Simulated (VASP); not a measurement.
# MgNiH (P4/mmm) in VASP: single point with r2SCAN

Aim: the single point of MgNiH with r2SCAN.

Program: VASP 6.6.1. These are calculated values, not measurements. Logs are shortened: lines on timing, memory, paths and dates and some standing lists are left out, and cuts for length are marked.

**1. The cell of the first run**

Symmetry: P4/mmm, No. 123, tetragonal system. The conventional cell has a = 3.088 Å, b = 3.088 Å, c = 3.257 Å, α = 90.00°, β = 90.00°, γ = 90.00°. Mg (site symmetry 4/mmm) has 4 H at 2.18 Å and 8 Ni at 2.72 Å within 2.9 Å. Ni (site symmetry 4/mmm) has 2 H at 1.63 Å within 2.2 Å. Within 2.2 Å of H (site symmetry 4/mmm) lie 2 Ni at 1.63 Å and 4 Mg at 2.18 Å.

**2. Single point, r2SCAN**

Contents of POSCAR:

```
MgNiH
1.0
    3.0881170000      0.0000000000      0.0000000000
    0.0000000000      3.0881170000      0.0000000000
    0.0000000000      0.0000000000      3.2570240000
Mg Ni H
1 1 1
Direct
    0.0000000000      0.0000000000      0.0000000000
    0.5000000000      0.5000000000      0.5000000000
    0.5000000000      0.5000000000      0.0000000000
```

Contents of INCAR.step1:

```
PREC = Accurate ; ENCUT = 660
ISMEAR = 0 ; SIGMA = 0.05
LREAL = False ; LASPH = True
NELM = 120 ; NBANDS = 14
GGA = PE ; ALGO = Normal
EDIFF = 1E-5 ; LWAVE = True
LCHARG = False ; GGA_COMPAT = False
```

Contents of INCAR.step2:

```
PREC = Accurate ; ENCUT = 660
EDIFF = 1E-6 ; ISMEAR = 0
SIGMA = 0.05 ; LREAL = False
LASPH = True ; NELM = 120
ALGO = Normal ; ISIF = 2
LWAVE = False ; LCHARG = True
METAGGA = R2SCAN ; LMIXTAU = True
LELF = True ; LVHAR = True
NBANDS = 14 ; ISTART = 1
GGA_COMPAT = False
```

Contents of KPOINTS:

```
regular mesh
0
Gamma
  12 12 12
```

Potentials or basis: VASP PAW PBE potentials, release 64 (Mg, Ni, H).

Started as:

```console
$ cat potpaw_PBE.64/Mg/POTCAR potpaw_PBE.64/Ni/POTCAR potpaw_PBE.64/H/POTCAR > POTCAR
$ cp INCAR.step1 INCAR
$ mpirun -np 1 vasp_std > vasp.out
$ cp INCAR.step2 INCAR
$ mpirun -np 1 vasp_std > vasp.out
```

OUTCAR:

```text
PREC = Accurate
   ENCUT = 660
   EDIFF = 1E-6
   ISMEAR = 0
   LREAL = False
   LASPH = True
   NELM = 120
   ISIF = 2
   METAGGA = R2SCAN
   ISTART = 1

 ion  position               nearest neighbor table
   1  0.000  0.000  0.000-   3 2.18   3 2.18   3 2.18   3 2.18   2 2.72   2 2.72   2 2.72   2 2.72
                             2 2.72   2 2.72   2 2.72   2 2.72
   2  0.500  0.500  0.500-   3 1.63   3 1.63   1 2.72   1 2.72   1 2.72   1 2.72   1 2.72   1 2.72
                             1 2.72   1 2.72
   3  0.500  0.500  0.000-   2 1.63   2 1.63   1 2.18   1 2.18   1 2.18   1 2.18

  LATTYP: Found a simple tetragonal cell.
 ALAT       =     3.0881170000
 C/A-ratio  =     1.0546957903

  Lattice vectors:

 A1 = (   3.0881170000,   0.0000000000,   0.0000000000)
 A2 = (   0.0000000000,   3.0881170000,   0.0000000000)
 A3 = (   0.0000000000,   0.0000000000,   3.2570240000)

Analysis of symmetry for initial positions (statically):
=====================================================================
 Subroutine PRICEL returns:
 Original cell was already a primitive cell.

 Routine SETGRP: Setting up the symmetry group for a
 simple tetragonal supercell.

 Subroutine GETGRP returns: Found 16 space group operations
 (whereof 16 operations were pure point group operations)
 out of a pool of 16 trial point group operations.

The static configuration has the point symmetry D_4h.

Analysis of symmetry for dynamics (positions and initial velocities):
=====================================================================
 Subroutine PRICEL returns:
 Original cell was already a primitive cell.

 Routine SETGRP: Setting up the symmetry group for a
 simple tetragonal supercell.

 Subroutine GETGRP returns: Found 16 space group operations
 (whereof 16 operations were pure point group operations)
 out of a pool of 16 trial point group operations.

The dynamic configuration has the point symmetry D_4h.

 Subroutine INISYM returns: Found 16 space group operations
 (whereof 16 operations are pure point group operations),
 and found     1 'primitive' translations

----------------------------------------------------------------------------------------

                                     Primitive cell

  volume of cell :      31.0605

  direct lattice vectors                    reciprocal lattice vectors
     3.088117000  0.000000000  0.000000000     0.323821928  0.000000000  0.000000000
     0.000000000  3.088117000  0.000000000     0.000000000  0.323821928  0.000000000
     0.000000000  0.000000000  3.257024000     0.000000000  0.000000000  0.307028748

  length of vectors
     3.088117000  3.088117000  3.257024000     0.323821928  0.323821928  0.307028748

  position of ions in fractional coordinates (direct lattice)
     0.000000000  0.000000000  0.000000000
     0.500000000  0.500000000  0.500000000
     0.500000000  0.500000000  0.000000000

  ion indices of the primitive-cell ions
   primitive index   ion index
                 1           1
                 2           2
                 3           3

----------------------------------------------------------------------------------------

 KPOINTS: regular mesh

Automatic generation of k-mesh.
 Grid dimensions read from file:
 generate k-points for:   12   12   12

 Generating k-lattice:

  Cartesian coordinates                     Fractional coordinates (reciprocal lattice)
     0.026985161  0.000000000  0.000000000     0.083333333  0.000000000  0.000000000
     0.000000000  0.026985161  0.000000000     0.000000000  0.083333333  0.000000000
     0.000000000  0.000000000  0.025585729     0.000000000  0.000000000  0.083333333

  Length of vectors
     0.026985161  0.026985161  0.025585729

  Shift w.r.t. Gamma in fractional coordinates (k-lattice)
     0.000000000  0.000000000  0.000000000

 Subroutine IBZKPT returns following result:
 ===========================================

 Found    196 irreducible k-points:

 Following reciprocal coordinates:
            Coordinates               Weight
  0.000000  0.000000  0.000000      1.000000
  0.083333  0.000000  0.000000      4.000000
  0.166667  0.000000  0.000000      4.000000
  0.250000  0.000000  0.000000      4.000000
  0.333333  0.000000  0.000000      4.000000
  0.416667  0.000000  0.000000      4.000000
[... 16 lines left out ...]
  0.333333  0.333333  0.000000      4.000000
  0.416667  0.333333  0.000000      8.000000
 [... further k-points ...]
   k-points           NKPTS =    196   k-points in BZ     NKDIM =    196   number of bands    NBANDS=     14
   number of dos      NEDOS =    301   number of ions     NIONS =      3
   total plane-waves  NPLWV =  21952
   dimension x,y,z NGX =    28 NGY =   28 NGZ =   28
   dimension x,y,z NGXF=    56 NGYF=   56 NGZF=   56
   ions per type =               1   1   1
   NGX,Y,Z   is equivalent  to a cutoff of  15.07, 15.07, 14.29 a.u.
   NGXF,Y,Z  is equivalent  to a cutoff of  30.15, 30.15, 28.58 a.u.
 SYSTEM =  unknown system
   PREC   = accura    normal or accurate (medium, high low for compatibility)
   ISTART =      1    job   : 0-new  1-cont  2-samecut
   ICHARG =      0    charge: 1-file 2-atom 10-const
   ISPIN  =      1    spin polarized calculation?
   LNONCOLLINEAR =      F non collinear calculations
   LSORBIT =      F    spin-orbit coupling
   LASPH  =      T    aspherical Exc in radial PAW
   ENCUT  =  660.0 eV  48.51 Ry    6.96 a.u.   6.47  6.47  6.82*2*pi/ulx,y,z
   NELM   =    120;   NELMIN=  2; NELMDL=  0     # of ELM steps
   EDIFF  = 0.1E-05   stopping-criterion for ELM
   LREAL  =      F    real-space projection
   EDIFFG = 0.1E-04   stopping-criterion for IOM
   NSW    =      0    number of steps for IOM
   IBRION =     -1    ionic relax: 0-MD 1-quasi-New 2-CG
   NFREE  =      0    steps in history (QN), initial steepest desc. (CG)
   ISIF   =      2    stress and relaxation
   ISYM   =      2    0-nonsym 1-usesym 2-fastsym
   POTIM  = 0.5000    time-step for ionic-motion
   TEBEG  =    0.0;   TEEND  =   0.0 temperature during run
   PSTRESS=    0.0 pullay stress
   NELECT =      13.0000    total number of electrons
   NUPDOWN=      -1.0000    fix difference up-down
   EMIN   =  10.00;   EMAX   =-10.00  energy-range for DOS
   EFERMI =   0.00;   METHOD = LEGACY
   ISMEAR =     0;   SIGMA  =   0.05  broadening in eV -4-tet -1-fermi 0-gaus
   EFERMI_NEDOS =   21; number of points for ismear=-14 and -15
   IALGO  =     38    algorithm
   IMIX   =      4    mixing-type and parameters
     AMIX     =   0.40;   BMIX     =  1.00
     AMIX_MAG =   1.60;   BMIX_MAG =  1.00
  volume/ion in A,a.u.               =      10.35        69.87
  Fermi-wavevector in a.u.,A,eV,Ry     =   1.224578  2.314117 20.403179  1.499591
  Thomas-Fermi vector in A             =   2.359647
   LORBIT       =      0    0 simple, 1 ext, 2 COOP (PROOUT), +10 PAW based schemes
   METAGGA = R2SCAN    functional components
   LHFCALC =     F    Hartree Fock is set to
   AEXX    =    0.0000 exact exchange contribution
   IVDW    =     0    specifies the selected vdW correction
   LEPSILON=     F    determine dielectric tensor
   LRPA    =     F    only Hartree local field effects (RPA)
 non-spin polarized calculation
 Gauss-broadening in eV      SIGMA  =   0.05
  energy-cutoff  :      660.00
  volume of cell :       31.06
 maximum number of plane-waves:      1225
 NGX is ok and might be reduce to    28
   NGX = 13   NGY = 13   NGZ = 13

 number of electron      12.9999995 magnetization

 Free energy of the ion-electron system (eV)
  ---------------------------------------------------
  ext. energy  EPLUGINS =         0.00000000
  ---------------------------------------------------
  free energy    TOTEN  =       -20.12850458 eV

  energy without entropy =      -20.12772959  energy(sigma->0) =      -20.12811709

 E-fermi :   5.5034     XC(G=0): -11.6303

 val. band max:        5.4866647777   @ k =   0.2500   0.2500   0.3333
 cond. band min:       5.5271237003   @ k =   0.5000   0.2500   0.3333
 fundamental gap:      0.0404589226
 Fermi energy:         5.5033761218

 k-point     1 :       0.0000    0.0000    0.0000
  band No.  band energies     occupation
      1      -5.1325      2.00000
      2       1.5103      2.00000
      3       3.3288      2.00000
      4       4.0554      2.00000
      5       4.0554      2.00000
      6       4.4702      2.00000
      7      10.6760      0.00000
      8      10.8597      0.00000
      9      12.3378      0.00000
     10      12.3378      0.00000
     11      14.2419      0.00000
     12      17.6941      0.00000
     13      23.7823      0.00000
     14      26.1817      0.00000

 k-point     2 :       0.0833    0.0000    0.0000
  band No.  band energies     occupation
      1      -5.0407      2.00000
      2       1.5339      2.00000
      3       3.3394      2.00000
      4       4.0180      2.00000
      5       4.0591      2.00000
      6       4.4399      2.00000
      7      10.1328      0.00000
      8      10.8095      0.00000
      9      11.9404      0.00000
     10      12.4577      0.00000
     11      15.2796      0.00000
     12      18.0226      0.00000
     13      22.8287      0.00000
     14      24.3795      0.00000

 k-point     3 :       0.1667    0.0000    0.0000
  band No.  band energies     occupation
      1      -4.7737      2.00000
      2       1.5947      2.00000
      3       3.3563      2.00000
      4       3.9196      2.00000
      5       4.0693      2.00000
      6       4.3595      2.00000
      7       8.5245      0.00000
      8      11.1933      0.00000
      9      11.9526      0.00000
     10      12.8042      0.00000
     11      16.4159      0.00000
     12      18.7611      0.00000
     13      21.8351      0.00000
     14      22.3511      0.00000

 k-point     4 :       0.2500    0.0000    0.0000
  band No.  band energies     occupation
      1      -4.3608      2.00000
      2       1.6609      2.00000
      3       3.3319      2.00000
      4       3.7935      2.00000
      5       4.0834      2.00000
      6       4.2543      2.00000
      7       6.9847      0.00000
      8      11.7833      0.00000
      9      12.2241      0.00000
     10      13.3393      0.00000
     11      17.0419      0.00000
     12      18.2722      0.00000
     13      20.5180      0.00000
     14      21.7702      0.00000

 k-point     5 :       0.3333    0.0000    0.0000
  band No.  band energies     occupation
      1      -3.8673      2.00000
      2       1.6760      2.00000
      3       3.1975      2.00000
      4       3.6753      2.00000
      5       4.0974      2.00000
      6       4.1540      2.00000
      7       5.8587      0.00000
      8      12.5091      0.00000
      9      12.6751      0.00000
     10      13.9968      0.00000
     11      16.5042      0.00000
[... 276 lines left out ...]
 k-point    22 :       0.5000    0.2500    0.0000
  band No.  band energies     occupation
      1      -2.7049      2.00000
      2       2.0272      2.00000
      3       3.3343      2.00000
      4       3.6084      2.00000
      5       3.8709      2.00000
      6       4.1337      2.00000
      7       5.1286      2.00000
      8       8.9974      0.00000
      9      12.1299      0.00000
     10      14.9513      0.00000
     11      17.1850      0.00000
     12      17.7910      0.00000
     13      17.8082      0.00000
     14      22.9903      0.00000

 k-point    23 :       0.3333    0.3333    0.0000
  band No.  band energies     occupation
      1      -2.8503      2.00000
      2       2.1105      2.00000
      3       3.7217      2.00000
      4       3.7551      2.00000
      5       3.8142      2.00000
      6       3.8191      2.00000
      7       6.3413      0.00000
      8       7.1870      0.00000
      9      12.3294      0.00000
     10      14.5241      0.00000
     11      16.1975      0.00000
     12      20.1890      0.00000
     13      20.3755      0.00000
     14      20.4954      0.00000

 k-point    24 :       0.4167    0.3333    0.0000
  band No.  band energies     occupation
      1      -2.5297      2.00000
      2       2.2381      2.00000
      3       3.6581      2.00000
      4       3.7203      2.00000
      5       3.7547      2.00000
      6       4.0792      2.00000
      7       5.5514      0.17465
      8       7.3346      0.00000
      9      11.3415      0.00000
     10      15.4039      0.00000
     11      17.0190      0.00000
     12      18.9765      0.00000
     13      19.3501      0.00000
     14      21.1888      0.00000

 [... further k-points ...]
[... 5 lines left out ...]
  --------------------------------------------------------------------------------------
  -------------------------------------------------------------------------------------
  Total       -0.4106904     -0.4106904     -0.9421907      0.0000000      0.0000000      0.0000000
  in kB      -21.1844276    -21.1844276    -48.6005248      0.0000000      0.0000000      0.0000000
  external PRESSURE =     -30.3231267 kB  Pullay stress =       0.0000000 kB

 VOLUME and BASIS-vectors are now :
 -----------------------------------------------------------------------------
  energy-cutoff  :      660.00
  volume of cell :       31.06
      direct lattice vectors                 reciprocal lattice vectors
     3.088117000  0.000000000  0.000000000     0.323821928  0.000000000  0.000000000
     0.000000000  3.088117000  0.000000000     0.000000000  0.323821928  0.000000000
     0.000000000  0.000000000  3.257024000     0.000000000  0.000000000  0.307028748

 POSITION                                       TOTAL-FORCE (eV/Angst)
 -----------------------------------------------------------------------------------
      0.00000      0.00000      0.00000         0.000000      0.000000      0.000000
      1.54406      1.54406      1.62851         0.000000      0.000000      0.000000
      1.54406      1.54406      0.00000         0.000000      0.000000      0.000000
 -----------------------------------------------------------------------------------
    total drift:                                0.000000      0.000000      0.000000

  FREE ENERGIE OF THE ION-ELECTRON SYSTEM (eV)
  ---------------------------------------------------
  free  energy   TOTEN  =       -20.1285045774 eV

  energy  without entropy=      -20.1277295947  energy(sigma->0) =      -20.12811709
```

It took 5.9 min on 1 thread of Intel Xeon 8481C, shared host; peak memory 0.28 GiB.

What came out:

- Free energy: -20.1285 eV
- Pressure: -3.0 GPa
- Band gap on the k mesh: zero (an odd number of electrons rules out a gap without spin polarisation)

Caveat: the cell stands under tension; the PAW data sets were made with another functional, which shifts forces and pressure a little. Spin polarisation is off, so any magnetic state and its effect on volume and gap are missing.

The gap in the log of VASP goes by the Fermi energy; the results here count the filled bands.